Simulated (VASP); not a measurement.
# CaHg (Pm-3m) in VASP: notebook

Runs on CaHg. Level: PBEsol. Tasks: vibrations by perturbation theory.

Program: VASP 6.6.1. These are calculated values, not measurements. Logs are shortened: lines on timing, memory, paths and dates and some standing lists are left out, and cuts for length are marked.

## (1) The cell of the first run

It takes space group Pm-3m (No. 221, cubic). Conventional cell: a = 3.701 Å, b = 3.701 Å, c = 3.701 Å, α = 90.00°, β = 90.00°, γ = 90.00°. Ca (site symmetry m-3m) has 8 Hg at 3.20 Å and 6 Ca at 3.70 Å within 4.2 Å. Hg (site symmetry m-3m) has 8 Ca at 3.20 Å and 6 Hg at 3.70 Å within 4.2 Å.

## (2) Vibrations by perturbation theory, PBEsol (25.34 Å³/atom)

The input, INCAR:

```
SYSTEM = CaHg
PREC = Accurate
ENCUT = 520
EDIFF = 1E-8
ISMEAR = -1
SIGMA = 0.05
LREAL = .FALSE.
LASPH = .TRUE.
NELM = 60
ALGO = Normal
ISIF = 2
LWAVE = .FALSE.
LCHARG = .FALSE.
GGA = PS
IBRION = 8
NSW = 1
```

The input, KPOINTS:

```
Automatic mesh
0
G
  10 10 10
  0 0 0
```

The input, POSCAR:

```
CaHg
1.0
    3.7006640138      0.0000000000      0.0000000000
    0.0000000000      3.7006640138      0.0000000000
    0.0000000000      0.0000000000      3.7006640138
Ca Hg
1 1
Direct
    0.0000000000      0.0000000000      0.0000000000
    0.5000000000      0.5000000000      0.5000000000
```

Potentials or basis: VASP PAW PBE potentials, release 64 (Ca_sv, Hg).

On the command line:

```bash
> cat potpaw_PBE.64/Ca_sv/POTCAR potpaw_PBE.64/Hg/POTCAR > POTCAR
> mpirun -np 1 vasp_std > vasp.out
```

OUTCAR:

```text
SYSTEM = CaHg
   PREC = Accurate
   ENCUT = 520
   EDIFF = 1E-8
   ISMEAR = -1
   LREAL = .FALSE.
   LASPH = .TRUE.
   NELM = 60
   ISIF = 2
   GGA = PS
   IBRION = 8
   NSW = 1

 ion  position               nearest neighbor table
   1  0.000  0.000  0.000-   2 3.20   2 3.20   2 3.20   2 3.20   2 3.20   2 3.20   2 3.20   2 3.20

   2  0.500  0.500  0.500-   1 3.20   1 3.20   1 3.20   1 3.20   1 3.20   1 3.20   1 3.20   1 3.20

  LATTYP: Found a simple cubic cell.
 ALAT       =     3.7006640138

  Lattice vectors:

 A1 = (   3.7006640138,   0.0000000000,   0.0000000000)
 A2 = (   0.0000000000,   3.7006640138,   0.0000000000)
 A3 = (   0.0000000000,   0.0000000000,   3.7006640138)

Analysis of symmetry for initial positions (statically):
=====================================================================
 Subroutine PRICEL returns:
 Original cell was already a primitive cell.

 Routine SETGRP: Setting up the symmetry group for a
 simple cubic supercell.

 Subroutine GETGRP returns: Found 48 space group operations
 (whereof 48 operations were pure point group operations)
 out of a pool of 48 trial point group operations.

The static configuration has the point symmetry O_h .

Analysis of symmetry for dynamics (positions and initial velocities):
=====================================================================
 Subroutine PRICEL returns:
 Original cell was already a primitive cell.

 Routine SETGRP: Setting up the symmetry group for a
 simple cubic supercell.

 Subroutine GETGRP returns: Found 48 space group operations
 (whereof 48 operations were pure point group operations)
 out of a pool of 48 trial point group operations.

The dynamic configuration has the point symmetry O_h .

 Subroutine INISYM returns: Found 48 space group operations
 (whereof 48 operations are pure point group operations),
 and found     1 'primitive' translations

----------------------------------------------------------------------------------------

                                     Primitive cell

  volume of cell :      50.6803

  direct lattice vectors                    reciprocal lattice vectors
     3.700664014  0.000000000  0.000000000     0.270221775  0.000000000  0.000000000
     0.000000000  3.700664014  0.000000000     0.000000000  0.270221775  0.000000000
     0.000000000  0.000000000  3.700664014     0.000000000  0.000000000  0.270221775

  length of vectors
     3.700664014  3.700664014  3.700664014     0.270221775  0.270221775  0.270221775

  position of ions in fractional coordinates (direct lattice)
     0.000000000  0.000000000  0.000000000
     0.500000000  0.500000000  0.500000000

  ion indices of the primitive-cell ions
   primitive index   ion index
                 1           1
                 2           2

----------------------------------------------------------------------------------------

 KPOINTS: Automatic mesh

Automatic generation of k-mesh.
 Grid dimensions read from file:
 generate k-points for:   10   10   10

 Generating k-lattice:

  Cartesian coordinates                     Fractional coordinates (reciprocal lattice)
     0.027022178  0.000000000  0.000000000     0.100000000  0.000000000  0.000000000
     0.000000000  0.027022178  0.000000000     0.000000000  0.100000000  0.000000000
     0.000000000  0.000000000  0.027022178     0.000000000  0.000000000  0.100000000

  Length of vectors
     0.027022178  0.027022178  0.027022178

  Shift w.r.t. Gamma in fractional coordinates (k-lattice)
     0.000000000  0.000000000  0.000000000

[... 85 lines left out ...]
 NGX is ok and might be reduce to    28
   NGX = 13   NGY = 13   NGZ = 13

--------------------------------------- Ionic step        1  -------------------------------------------

 number of electron      21.9999999 magnetization

 Free energy of the ion-electron system (eV)
  ---------------------------------------------------
  ext. energy  EPLUGINS =         0.00000000
  ---------------------------------------------------
  free energy    TOTEN  =        -3.94706613 eV

  energy without entropy =       -3.93841827  energy(sigma->0) =       -3.94274220

 E-fermi :   3.2762     XC(G=0): -10.1360

 val. band max:        3.2688915039   @ k =   0.5000   0.4000   0.1000
 cond. band min:       3.2933801013   @ k =   0.3000   0.3000   0.1000
 fundamental gap:      0.0244885973
 Fermi energy:         3.2761953686

 k-point     1 :       0.0000    0.0000    0.0000
  band No.  band energies     occupation
      1     -37.6164      2.00000
      2     -18.6656      2.00000
      3     -18.6656      2.00000
      4     -18.6656      2.00000
      5      -4.1934      2.00000
      6      -4.1934      2.00000
      7      -4.1432      2.00000
      8      -3.6449      2.00000
      9      -3.6449      2.00000
     10      -3.6449      2.00000
     11       5.1967      0.00000
     12       5.1967      0.00000
     13       7.9950      0.00000
     14       7.9950      0.00000
[... 401 lines left out ...]
      2     -18.7669      2.00000
      3     -18.6720      2.00000
      4     -18.6711      2.00000
      5      -4.0638      2.00000
      6      -3.9275      2.00000
      7      -3.7966      2.00000
      8      -3.7616      2.00000
      9      -3.6591      2.00000
     10      -2.7151      2.00000
     11       2.8066      1.99983
     12       5.0606      0.00000
     13       5.8649      0.00000
     14       6.0145      0.00000
     15       7.6013      0.00000

 [... further k-points ...]

------------------------ aborting loop because EDIFF is reached ----------------------------------------

  FORCE on cell =-STRESS in cart. coord.  units (eV):
  Direction    XX          YY          ZZ          XY          YZ          ZX
  --------------------------------------------------------------------------------------
  -------------------------------------------------------------------------------------
  Total        0.2408380      0.2408380      0.2408380     -0.0000000      0.0000000     -0.0000000
  in kB        7.6137164      7.6137164      7.6137164     -0.0000000      0.0000000     -0.0000000
  external PRESSURE =       7.6137164 kB  Pullay stress =       0.0000000 kB

 VOLUME and BASIS-vectors are now :
 -----------------------------------------------------------------------------
  energy-cutoff  :      520.00
  volume of cell :       50.68
      direct lattice vectors                 reciprocal lattice vectors
     3.700664014  0.000000000  0.000000000     0.270221775  0.000000000  0.000000000
     0.000000000  3.700664014  0.000000000     0.000000000  0.270221775  0.000000000
     0.000000000  0.000000000  3.700664014     0.000000000  0.000000000  0.270221775

 POSITION                                       TOTAL-FORCE (eV/Angst)
 -----------------------------------------------------------------------------------
      0.00000      0.00000      0.00000         0.000000      0.000000      0.000000
      1.85033      1.85033      1.85033         0.000000      0.000000      0.000000
 -----------------------------------------------------------------------------------
    total drift:                                0.000000      0.000000      0.000000

  FREE ENERGIE OF THE ION-ELECTRON SYSTEM (eV)
  ---------------------------------------------------
  free  energy   TOTEN  =        -3.9470661276 eV

  energy  without entropy=       -3.9384182693  energy(sigma->0) =       -3.94274220

[... ionic steps 2 to 3 ...]

--------------------------------------- Ionic step        4  -------------------------------------------

------------------------ aborting loop because EDIFF is reached ----------------------------------------

[... ionic steps 5 to 6 ...]

--------------------------------------- Ionic step        7  -------------------------------------------

 Free energy of the ion-electron system (eV)
  ---------------------------------------------------
  ---------------------------------------------------
  free energy    TOTEN  =        -0.37213338 eV

  energy without entropy =       -0.37213338

------------------------ aborting loop because EDIFF is reached ----------------------------------------

 INTERNAL STRAIN TENSOR  FOR ION    2  DIRECTION 1   (eV/Angst):
 -----------------------------------------------------------------------------
    -0.00534  0.00000 -0.00000
    -0.00000  0.00609 -0.00000
     0.00000 -0.00000  0.00609

 INTERNAL STRAIN TENSOR FOR ION    2 for displacements in x,y,z  (eV/Angst):
          X           Y           Z          XY          YZ          ZX
  --------------------------------------------------------------------------------
  x     0.00000     0.00000     0.00000     0.00000     0.00000     0.00000
  y     0.00000     0.00000     0.00000     0.00000     0.00000     0.00000
  z     0.00000     0.00000     0.00000     0.00000     0.00000     0.00000

 SECOND DERIVATIVES (NOT SYMMETRIZED)
 ------------------------------------
               1X          1Y          1Z          2X          2Y          2Z
  1X    -2.327118   -0.000000   -0.000000    2.327118    0.000000    0.000000
  1Y    -0.000000   -2.327118    0.000000    0.000000    2.327118   -0.000000
  1Z     0.000000    0.000000   -2.327118   -0.000000   -0.000000    2.327118
  2X     2.346665    0.000000    0.000000   -2.346665   -0.000000    0.000000
  2Y     0.000000    2.346665   -0.000000   -0.000000   -2.346665    0.000000
  2Z    -0.000000   -0.000000    2.346665    0.000000    0.000000   -2.346665

 Eigenvectors and eigenvalues of the dynamical matrix
 ----------------------------------------------------

   1 f  =    4.129196 THz    25.944502 2PiTHz  137.735144 cm-1    17.076974 meV
             X         Y         Z           dx          dy          dz
      0.000000  0.000000  0.000000    -0.095652   -0.907280   -0.000000
      1.850332  1.850332  1.850332     0.042935    0.407248    0.000000
[... 21 lines left out ...]
   6 f/i=    0.006452 THz     0.040539 2PiTHz    0.215217 cm-1     0.026683 meV
             X         Y         Z           dx          dy          dz
      0.000000  0.000000  0.000000     0.064340    0.383676    0.127857
      1.850332  1.850332  1.850332     0.143339    0.854765    0.284843

--------------------------------------------------------------------------------------------------------

 ELASTIC MODULI CONTR FROM IONIC RELAXATION (kBar)
 Direction    XX          YY          ZZ          XY          YZ          ZX
 --------------------------------------------------------------------------------
 XX           0.0000      0.0000      0.0000      0.0000      0.0000      0.0000
 YY           0.0000      0.0000      0.0000      0.0000      0.0000      0.0000
 ZZ           0.0000      0.0000      0.0000      0.0000      0.0000      0.0000
 XY           0.0000      0.0000      0.0000      0.0000      0.0000      0.0000
 YZ           0.0000      0.0000      0.0000      0.0000      0.0000      0.0000
 ZX           0.0000      0.0000      0.0000      0.0000      0.0000      0.0000
 --------------------------------------------------------------------------------
```

Wall time 9.2 min (1 thread of Intel Xeon 8259CL, shared host); peak memory 0.38 GiB.

Results:

| Property | Result |
| --- | --- |
| Highest phonon frequency at Γ | 138 cm⁻¹ |

Phonon frequencies in cm⁻¹ (negative: imaginary):
| q point | frequencies |
| --- | --- |
| (0.000, 0.000, 0.000) | 0 0 0 138 138 138 |

Caveat: the PAW data sets were made with another functional, which shifts forces and pressure a little; spin-orbit coupling is left out, which moves the levels of the heavy elements.

## (3) Vibrations by perturbation theory, PBEsol

This run uses another cell than the first one, of 25.73 Å³/atom.

The input, INCAR:

```
SYSTEM = CaHg
ALGO = Normal ; EDIFF = 1E-8
ENCUT = 520 ; GGA = PS
IBRION = 8 ; ISIF = 2
ISMEAR = -1 ; LASPH = .True.
LCHARG = .False. ; LREAL = .False.
LWAVE = .False. ; NELM = 80
NSW = 1 ; PREC = Accurate
SIGMA = 0.05
```

The input, KPOINTS:

```
k-points
0
Gamma
  10 10 10
  0 0 0
```

The input, POSCAR:

```
CaHg
1.0
    3.7193545532      0.0000000000      0.0000000000
    0.0000000000      3.7193545532      0.0000000000
    0.0000000000      0.0000000000      3.7193545532
Ca Hg
1 1
Direct
    0.0000000000      0.0000000000      0.0000000000
    0.5000000000      0.5000000000      0.5000000000
```

Potentials or basis: VASP PAW PBE potentials, release 64 (Ca_sv, Hg).

On the command line:

```bash
> cat potpaw_PBE.64/Ca_sv/POTCAR potpaw_PBE.64/Hg/POTCAR > POTCAR
> mpirun -np 1 vasp_std > vasp.out
```

OUTCAR:

```text
SYSTEM = CaHg
   EDIFF = 1E-8
   ENCUT = 520
   GGA = PS
   IBRION = 8
   ISIF = 2
   ISMEAR = -1
   LASPH = .True.
   LREAL = .False.
   NELM = 80
   NSW = 1
   PREC = Accurate

 ion  position               nearest neighbor table
   1  0.000  0.000  0.000-   2 3.22   2 3.22   2 3.22   2 3.22   2 3.22   2 3.22   2 3.22   2 3.22

   2  0.500  0.500  0.500-   1 3.22   1 3.22   1 3.22   1 3.22   1 3.22   1 3.22   1 3.22   1 3.22

  LATTYP: Found a simple cubic cell.
 ALAT       =     3.7193545532

  Lattice vectors:

 A1 = (   3.7193545532,   0.0000000000,   0.0000000000)
 A2 = (   0.0000000000,   3.7193545532,   0.0000000000)
 A3 = (   0.0000000000,   0.0000000000,   3.7193545532)

Analysis of symmetry for initial positions (statically):
=====================================================================
 Subroutine PRICEL returns:
 Original cell was already a primitive cell.

 Routine SETGRP: Setting up the symmetry group for a
 simple cubic supercell.

 Subroutine GETGRP returns: Found 48 space group operations
 (whereof 48 operations were pure point group operations)
 out of a pool of 48 trial point group operations.

The static configuration has the point symmetry O_h .

Analysis of symmetry for dynamics (positions and initial velocities):
=====================================================================
 Subroutine PRICEL returns:
 Original cell was already a primitive cell.

 Routine SETGRP: Setting up the symmetry group for a
[... 619 lines left out ...]
      1.85968      1.85968      1.85968         0.000000      0.000000      0.000000
 -----------------------------------------------------------------------------------
    total drift:                                0.000000      0.000000      0.000000

  FREE ENERGIE OF THE ION-ELECTRON SYSTEM (eV)
  ---------------------------------------------------
  free  energy   TOTEN  =        -3.9494404621 eV

  energy  without entropy=       -3.9404545205  energy(sigma->0) =       -3.94494749

[... ionic steps 2 to 3 ...]

--------------------------------------- Ionic step        4  -------------------------------------------

------------------------ aborting loop because EDIFF is reached ----------------------------------------

[... ionic steps 5 to 6 ...]

--------------------------------------- Ionic step        7  -------------------------------------------

 Free energy of the ion-electron system (eV)
  ---------------------------------------------------
  ---------------------------------------------------
  free energy    TOTEN  =        -0.37240364 eV

  energy without entropy =       -0.37240364

------------------------ aborting loop because EDIFF is reached ----------------------------------------

 INTERNAL STRAIN TENSOR  FOR ION    2  DIRECTION 1   (eV/Angst):
 -----------------------------------------------------------------------------
    -0.00574  0.00000 -0.00000
     0.00000  0.00618  0.00000
    -0.00000  0.00000  0.00618

 INTERNAL STRAIN TENSOR FOR ION    2 for displacements in x,y,z  (eV/Angst):
          X           Y           Z          XY          YZ          ZX
  --------------------------------------------------------------------------------
  x     0.00000     0.00000     0.00000     0.00000     0.00000     0.00000
  y     0.00000     0.00000     0.00000     0.00000     0.00000     0.00000
  z     0.00000     0.00000     0.00000     0.00000     0.00000     0.00000

 SECOND DERIVATIVES (NOT SYMMETRIZED)
 ------------------------------------
               1X          1Y          1Z          2X          2Y          2Z
  1X    -2.184890    0.000000    0.000000    2.184890   -0.000000    0.000000
  1Y     0.000000   -2.184890    0.000000   -0.000000    2.184890    0.000000
  1Z     0.000000    0.000000   -2.184890    0.000000    0.000000    2.184890
  2X     2.193888   -0.000000    0.000000   -2.193888    0.000000   -0.000000
  2Y     0.000000    2.193888    0.000000   -0.000000   -2.193888    0.000000
  2Z    -0.000000   -0.000000    2.193888    0.000000    0.000000   -2.193888

 Eigenvectors and eigenvalues of the dynamical matrix
 ----------------------------------------------------

   1 f  =    3.999595 THz    25.130195 2PiTHz  133.412121 cm-1    16.540987 meV
             X         Y         Z           dx          dy          dz
      0.000000  0.000000  0.000000     0.000000    0.912634   -0.000000
      1.859677  1.859677  1.859677     0.000000   -0.408778    0.000000
[... 21 lines left out ...]
   6 f/i=    0.003066 THz     0.019267 2PiTHz    0.102284 cm-1     0.012682 meV
             X         Y         Z           dx          dy          dz
      0.000000  0.000000  0.000000    -0.030618   -0.110616   -0.392335
      1.859677  1.859677  1.859677    -0.068357   -0.246960   -0.875922

--------------------------------------------------------------------------------------------------------

 ELASTIC MODULI CONTR FROM IONIC RELAXATION (kBar)
 Direction    XX          YY          ZZ          XY          YZ          ZX
 --------------------------------------------------------------------------------
 XX           0.0000      0.0000      0.0000      0.0000      0.0000      0.0000
 YY           0.0000      0.0000      0.0000      0.0000      0.0000      0.0000
 ZZ           0.0000      0.0000      0.0000      0.0000      0.0000      0.0000
 XY           0.0000      0.0000      0.0000      0.0000      0.0000      0.0000
 YZ           0.0000      0.0000      0.0000      0.0000      0.0000      0.0000
 ZX           0.0000      0.0000      0.0000      0.0000      0.0000      0.0000
 --------------------------------------------------------------------------------
```

stdout:

```text
POSCAR found type information on POSCAR CaHg
 POSCAR found :  2 types and       2 ions
 scaLAPACK will be used
 -----------------------------------------------------------------------------
|                                                                             |
|                                                                             |
|     You enforced a specific xc type in the INCAR file but a different       |
|     I HOPE YOU KNOW WHAT YOU ARE DOING!                                     |
|                                                                             |
 -----------------------------------------------------------------------------

 LDA part: xc-table for (Slater+PW92), standard interpolation
 POSCAR, INCAR and KPOINTS ok, starting setup
 FFT: planning ... GRIDC
 FFT: planning ... GRID_SOFT
 FFT: planning ... GRID
 WAVECAR not read
 entering main loop
 Linear response reoptimize wavefunctions to high precision
 Linear response DOF=           2
 Linear response progress:
 first order change of Fermi-energy  -0.53657E-04
 force on displaced ion       1 direction 1 :  -2.185  -0.000   0.000
 Linear response progress:
 first order change of Fermi-energy  -0.12270E-03
 force on displaced ion       2 direction 1 :  -2.194  -0.000   0.000
 Linear response finished
```

Wall time 11 min (1 thread of Intel Xeon 8259CL, shared host); peak memory 0.38 GiB.

Results:

```
Highest phonon frequency at Γ : 133 cm⁻¹
```

Phonon frequencies in cm⁻¹ (negative: imaginary):
```csv
q point,frequencies
"(0.000, 0.000, 0.000)",0 0 0 133 133 133
```

Caveat: the PAW data sets were made with another functional, which shifts forces and pressure a little; spin-orbit coupling is left out, which moves the levels of the heavy elements.

[end of part 1 of 2]
